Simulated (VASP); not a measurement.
# TbAu (Pm-3m) in VASP: single point with PBE

Aim: the single point of TbAu with PBE.

All numbers are computed with VASP 6.6.1; they aren't measurements. Logs are shortened: lines on timing, memory, paths and dates and some standing lists are left out, and cuts for length are marked.

### Step 1. The structure

Symmetry: Pm-3m, No. 221, cubic system. The conventional cell has a = 3.576 Å, b = 3.576 Å, c = 3.576 Å, α = 90.00°, β = 90.00°, γ = 90.00°. Around Tb (site symmetry m-3m) lie 8 Au at 3.10 Å. Au (site symmetry m-3m) has 8 Tb at 3.10 Å as nearest neighbours.

### Step 2. Single point, PBE, collinear spin, typed start

Contents of INCAR:

```
  PREC = Accurate
  ENCUT = 520
  EDIFF = 1E-7
  ISMEAR = -1
  SIGMA = 0.05
  LREAL = False
  LASPH = True
  NELM = 150
  ALGO = Normal
  ISIF = 2
  LWAVE = False
  LCHARG = False
  ISPIN = 2
  MAGMOM = 6 0
  LORBIT = 11
  LMAXMIX = 6
  GGA = PE
  NBANDS = 26
```

Contents of KPOINTS:

```
Automatic mesh
0
Gamma
  9 9 9
```

Contents of POSCAR:

```
TbAu
1.0
    3.5760000000      0.0000000000      0.0000000000
    0.0000000000      3.5760000000      0.0000000000
    0.0000000000      0.0000000000      3.5760000000
Tb Au
1 1
Direct
    0.5000000000      0.5000000000      0.5000000000
    0.0000000000      0.0000000000      0.0000000000
```

Potentials or basis: VASP PAW PBE potentials, release 64 (Tb, Au).

On the command line:

```bash
$ cat potpaw_PBE.64/Tb/POTCAR potpaw_PBE.64/Au/POTCAR > POTCAR
$ mpirun -np 1 vasp_std > vasp.out
```

OUTCAR:

```text
PREC = Accurate
   ENCUT = 520
   EDIFF = 1E-7
   ISMEAR = -1
   LREAL = False
   LASPH = True
   NELM = 150
   ISIF = 2
   ISPIN = 2
   LORBIT = 11
   GGA = PE

 ion  position               nearest neighbor table
   1  0.500  0.500  0.500-   2 3.10   2 3.10   2 3.10   2 3.10   2 3.10   2 3.10   2 3.10   2 3.10

   2  0.000  0.000  0.000-   1 3.10   1 3.10   1 3.10   1 3.10   1 3.10   1 3.10   1 3.10   1 3.10

  LATTYP: Found a simple cubic cell.
 ALAT       =     3.5760000000

  Lattice vectors:

 A1 = (   3.5760000000,   0.0000000000,   0.0000000000)
 A2 = (   0.0000000000,   3.5760000000,   0.0000000000)
 A3 = (   0.0000000000,   0.0000000000,   3.5760000000)

Analysis of symmetry for initial positions (statically):
=====================================================================
 Subroutine PRICEL returns:
 Original cell was already a primitive cell.

 Routine SETGRP: Setting up the symmetry group for a
 simple cubic supercell.

 Subroutine GETGRP returns: Found 48 space group operations
 (whereof 48 operations were pure point group operations)
 out of a pool of 48 trial point group operations.

The static configuration has the point symmetry O_h .

Analysis of symmetry for dynamics (positions and initial velocities):
=====================================================================
 Subroutine PRICEL returns:
 Original cell was already a primitive cell.

 Routine SETGRP: Setting up the symmetry group for a
 simple cubic supercell.

 Subroutine GETGRP returns: Found 48 space group operations
 (whereof 48 operations were pure point group operations)
 out of a pool of 48 trial point group operations.

The dynamic configuration has the point symmetry O_h .

Analysis of structural, dynamic, and magnetic symmetry:
=====================================================================
 Subroutine PRICEL returns:
 Original cell was already a primitive cell.

 Routine SETGRP: Setting up the symmetry group for a
 simple cubic supercell.

 Subroutine GETGRP returns: Found 48 space group operations
 (whereof 48 operations were pure point group operations)
 out of a pool of 48 trial point group operations.

The overall configuration has the point symmetry O_h .

 Subroutine INISYM returns: Found 48 space group operations
 (whereof 48 operations are pure point group operations),
 and found     1 'primitive' translations

----------------------------------------------------------------------------------------

                                     Primitive cell

  volume of cell :      45.7291

  direct lattice vectors                    reciprocal lattice vectors
     3.576000000  0.000000000  0.000000000     0.279642058  0.000000000  0.000000000
     0.000000000  3.576000000  0.000000000     0.000000000  0.279642058  0.000000000
     0.000000000  0.000000000  3.576000000     0.000000000  0.000000000  0.279642058

  length of vectors
     3.576000000  3.576000000  3.576000000     0.279642058  0.279642058  0.279642058

  position of ions in fractional coordinates (direct lattice)
     0.500000000  0.500000000  0.500000000
     0.000000000  0.000000000  0.000000000

  ion indices of the primitive-cell ions
   primitive index   ion index
                 1           1
                 2           2

----------------------------------------------------------------------------------------

 KPOINTS: Automatic mesh

Automatic generation of k-mesh.
 Grid dimensions read from file:
 generate k-points for:    9    9    9

 Generating k-lattice:

  Cartesian coordinates                     Fractional coordinates (reciprocal lattice)
     0.031071340  0.000000000  0.000000000     0.111111111  0.000000000  0.000000000
     0.000000000  0.031071340  0.000000000     0.000000000  0.111111111  0.000000000
     0.000000000  0.000000000  0.031071340     0.000000000  0.000000000  0.111111111

  Length of vectors
     0.031071340  0.031071340  0.031071340

  Shift w.r.t. Gamma in fractional coordinates (k-lattice)
     0.000000000  0.000000000  0.000000000

 Subroutine IBZKPT returns following result:
 ===========================================

 Found     35 irreducible k-points:

 Following reciprocal coordinates:
            Coordinates               Weight
  0.000000  0.000000  0.000000      1.000000
  0.111111  0.000000  0.000000      6.000000
  0.222222  0.000000  0.000000      6.000000
  0.333333  0.000000  0.000000      6.000000
  0.444444  0.000000  0.000000      6.000000
  0.111111  0.111111  0.000000     12.000000
[... 16 lines left out ...]
  0.333333  0.333333  0.111111     24.000000
  0.444444  0.333333  0.111111     48.000000
 [... further k-points ...]
   k-points           NKPTS =     35   k-points in BZ     NKDIM =     35   number of bands    NBANDS=     26
   number of dos      NEDOS =    301   number of ions     NIONS =      2
   total plane-waves  NPLWV =  21952
   dimension x,y,z NGX =    28 NGY =   28 NGZ =   28
   dimension x,y,z NGXF=    56 NGYF=   56 NGZF=   56
   ions per type =               1   1
   NGX,Y,Z   is equivalent  to a cutoff of  13.02, 13.02, 13.02 a.u.
   NGXF,Y,Z  is equivalent  to a cutoff of  26.03, 26.03, 26.03 a.u.
 SYSTEM =  unknown system
   PREC   = accura    normal or accurate (medium, high low for compatibility)
   ISTART =      0    job   : 0-new  1-cont  2-samecut
   ICHARG =      2    charge: 1-file 2-atom 10-const
   ISPIN  =      2    spin polarized calculation?
   LNONCOLLINEAR =      F non collinear calculations
   LSORBIT =      F    spin-orbit coupling
   LASPH  =      T    aspherical Exc in radial PAW
   ENCUT  =  520.0 eV  38.22 Ry    6.18 a.u.   6.65  6.65  6.65*2*pi/ulx,y,z
   NELM   =    150;   NELMIN=  2; NELMDL= -5     # of ELM steps
   EDIFF  = 0.1E-06   stopping-criterion for ELM
   LREAL  =      F    real-space projection
   EDIFFG = 0.1E-05   stopping-criterion for IOM
   NSW    =      0    number of steps for IOM
   IBRION =     -1    ionic relax: 0-MD 1-quasi-New 2-CG
   NFREE  =      0    steps in history (QN), initial steepest desc. (CG)
   ISIF   =      2    stress and relaxation
   ISYM   =      2    0-nonsym 1-usesym 2-fastsym
   POTIM  = 0.5000    time-step for ionic-motion
   TEBEG  =    0.0;   TEEND  =   0.0 temperature during run
   PSTRESS=    0.0 pullay stress
   NELECT =      30.0000    total number of electrons
   NUPDOWN=      -1.0000    fix difference up-down
   EMIN   =  10.00;   EMAX   =-10.00  energy-range for DOS
   EFERMI =   0.00;   METHOD = LEGACY
   ISMEAR =    -1;   SIGMA  =   0.05  broadening in eV -4-tet -1-fermi 0-gaus
   EFERMI_NEDOS =   21; number of points for ismear=-14 and -15
   IALGO  =     38    algorithm
   IMIX   =      4    mixing-type and parameters
     AMIX     =   0.40;   BMIX     =  1.00
     AMIX_MAG =   1.60;   BMIX_MAG =  1.00
  volume/ion in A,a.u.               =      22.86       154.30
  Fermi-wavevector in a.u.,A,eV,Ry     =   1.422496  2.688128 27.531321  2.023495
  Thomas-Fermi vector in A             =   2.543194
   LORBIT       =     11    0 simple, 1 ext, 2 COOP (PROOUT), +10 PAW based schemes
   GGA     = PE    functional components
   LHFCALC =     F    Hartree Fock is set to
   AEXX    =    0.0000 exact exchange contribution
   IVDW    =     0    specifies the selected vdW correction
   LEPSILON=     F    determine dielectric tensor
   LRPA    =     F    only Hartree local field effects (RPA)
 spin polarized calculation
  energy-cutoff  :      520.00
  volume of cell :       45.73
 maximum number of plane-waves:      1248
 NGX is ok and might be reduce to    28
   NGX = 13   NGY = 13   NGZ = 13

 number of electron      29.9999992 magnetization       5.8769351

 Free energy of the ion-electron system (eV)
  ---------------------------------------------------
  ext. energy  EPLUGINS =         0.00000000
  ---------------------------------------------------
  free energy    TOTEN  =       -14.43186908 eV

  energy without entropy =      -14.38131199  energy(sigma->0) =      -14.40659054

 E-fermi :   5.9921     XC(G=0): -11.3842

 val. band max:        5.9774346810   @ k =   0.4444   0.0000   0.0000
 cond. band min:       5.9944622409   @ k =   0.4444   0.3333   0.2222
 fundamental gap:      0.0170275599
 Fermi energy:         5.9921120902

 spin component 1

 k-point     1 :       0.0000    0.0000    0.0000
  band No.  band energies     occupation
      1     -40.2441      1.00000
      2     -16.7230      1.00000
      3     -16.7230      1.00000
      4     -16.7230      1.00000
      5      -1.5974      1.00000
      6       0.3110      1.00000
[... 18 lines left out ...]
     25      12.0793      0.00000
     26      16.1547      0.00000

 k-point     2 :       0.1111    0.0000    0.0000
  band No.  band energies     occupation
      1     -40.2416      1.00000
      2     -16.7744      1.00000
      3     -16.7199      1.00000
      4     -16.7199      1.00000
      5      -1.3831      1.00000
      6       0.3449      1.00000
[... 18 lines left out ...]
     25      13.2856      0.00000
     26      17.0623      0.00000

 k-point     3 :       0.2222    0.0000    0.0000
  band No.  band energies     occupation
      1     -40.2354      1.00000
      2     -16.9018      1.00000
      3     -16.7119      1.00000
      4     -16.7119      1.00000
      5      -0.7811      1.00000
      6       0.4309      1.00000
[... 572 lines left out ...]
 k-point    23 :       0.3333    0.3333    0.1111
  band No.  band energies     occupation
      1     -40.2109      1.00000
      2     -16.9960      1.00000
      3     -16.9788      1.00000
      4     -16.7194      1.00000
      5       0.3764      1.00000
      6       0.6850      1.00000
[... 18 lines left out ...]
     25      15.7011      0.00000
     26      16.6559      0.00000

 k-point    24 :       0.4444    0.3333    0.1111
  band No.  band energies     occupation
      1     -40.2066      1.00000
      2     -17.0690      1.00000
      3     -16.9734      1.00000
      4     -16.7106      1.00000
      5       0.3990      1.00000
      6       0.5431      1.00000
[... 18 lines left out ...]
     25      14.8285      0.00000
     26      16.6658      0.00000

 [... further k-points ...]

 spin component 2

 k-point     1 :       0.0000    0.0000    0.0000
  band No.  band energies     occupation
      1     -37.6792      1.00000
      2     -14.8662      1.00000
      3     -14.8662      1.00000
      4     -14.8662      1.00000
      5      -1.3994      1.00000
      6       0.3752      1.00000
[... 18 lines left out ...]
     25      12.4364      0.00000
     26      16.6620      0.00000

 k-point     2 :       0.1111    0.0000    0.0000
  band No.  band energies     occupation
      1     -37.6762      1.00000
      2     -14.9295      1.00000
      3     -14.8625      1.00000
      4     -14.8625      1.00000
      5      -1.1777      1.00000
      6       0.4154      1.00000
[... 18 lines left out ...]
     25      13.7950      0.00000
     26      17.5536      0.00000

 k-point     3 :       0.2222    0.0000    0.0000
  band No.  band energies     occupation
      1     -37.6684      1.00000
      2     -15.0853      1.00000
      3     -14.8530      1.00000
      4     -14.8530      1.00000
      5      -0.5584      1.00000
      6       0.5212      1.00000
[... 572 lines left out ...]
 k-point    23 :       0.3333    0.3333    0.1111
  band No.  band energies     occupation
      1     -37.6383      1.00000
      2     -15.1953      1.00000
      3     -15.1709      1.00000
      4     -14.8605      1.00000
      5       0.4911      1.00000
      6       0.7804      1.00000
[... 18 lines left out ...]
     25      16.1463      0.00000
     26      17.1774      0.00000

 k-point    24 :       0.4444    0.3333    0.1111
  band No.  band energies     occupation
      1     -37.6329      1.00000
      2     -15.2800      1.00000
      3     -15.1645      1.00000
      4     -14.8494      1.00000
      5       0.4921      1.00000
      6       0.6382      1.00000
[... 18 lines left out ...]
     25      15.4353      0.00000
     26      17.1433      0.00000

 [... further k-points ...]
[... 5 lines left out ...]
  --------------------------------------------------------------------------------------
  -------------------------------------------------------------------------------------
  Total        1.2179033      1.2179033      1.2179033      0.0000000      0.0000000     -0.0000000
  in kB       42.6708069     42.6708069     42.6708069      0.0000000      0.0000000     -0.0000000
  external PRESSURE =      42.6708069 kB  Pullay stress =       0.0000000 kB

 VOLUME and BASIS-vectors are now :
 -----------------------------------------------------------------------------
  energy-cutoff  :      520.00
  volume of cell :       45.73
      direct lattice vectors                 reciprocal lattice vectors
     3.576000000  0.000000000  0.000000000     0.279642058  0.000000000  0.000000000
     0.000000000  3.576000000  0.000000000     0.000000000  0.279642058  0.000000000
     0.000000000  0.000000000  3.576000000     0.000000000  0.000000000  0.279642058

 POSITION                                       TOTAL-FORCE (eV/Angst)
 -----------------------------------------------------------------------------------
      1.78800      1.78800      1.78800         0.000000      0.000000      0.000000
      0.00000      0.00000      0.00000         0.000000      0.000000      0.000000
 -----------------------------------------------------------------------------------
    total drift:                                0.000000      0.000000      0.000000

  FREE ENERGIE OF THE ION-ELECTRON SYSTEM (eV)
  ---------------------------------------------------
  free  energy   TOTEN  =       -14.4318690848 eV

  energy  without entropy=      -14.3813119929  energy(sigma->0) =      -14.40659054

 total charge

# of ion       s       p       d       f       tot
--------------------------------------------------
    1        2.065   5.642   0.444   8.153  16.305
    2        0.772   0.345   8.631   0.000   9.748
--------------------------------------------------
tot          2.837   5.987   9.076   8.153  26.053

 magnetization (x)

# of ion       s       p       d       f       tot
--------------------------------------------------
    1        0.001  -0.049   0.059   5.653   5.664
    2       -0.011   0.007   0.008   0.000   0.004
--------------------------------------------------
tot         -0.009  -0.042   0.067   5.653   5.669
```

It took 2.4 min on 1 thread of AMD EPYC 9R45 (Zen 5), shared host; peak memory 0.21 GiB.

What came out:

```yaml
Free_energy: -14.4319 eV
Pressure: 4.3 GPa
Band_gap_on_the_k_mesh: none (metal or under the smearing width)
Net_moment: 5.88 μB per cell
Site_moments: Tb +5.66; Au +0.00 μB
Valence_electrons_inside_the_program's_atomic_spheres: Tb 16.30; Au 9.75
```

Levels at points of the mesh, in eV from the Fermi level:
Spin up:
```
           k point  band 14  band 15  band 16  band 17  band 18  band 19  band 20  band 21  band 22  band 23
(0.00, 0.00, 0.00)    -4.19    -4.19    -4.19    -3.21     0.90     0.90     5.09     5.09     5.09     6.09
```
Spin down:
```tsv
k point	band 10	band 11	band 12	band 13	band 14	band 15
(0.00, 0.00, 0.00)	-4.43	-0.17	0.13	0.13	0.13	0.60
```

Caveat: the magnetic or orbital state may not be the lowest; without U or exact exchange the f levels are misplaced, which can shift volumes. The state reached can hang on the start; a lower one may exist.
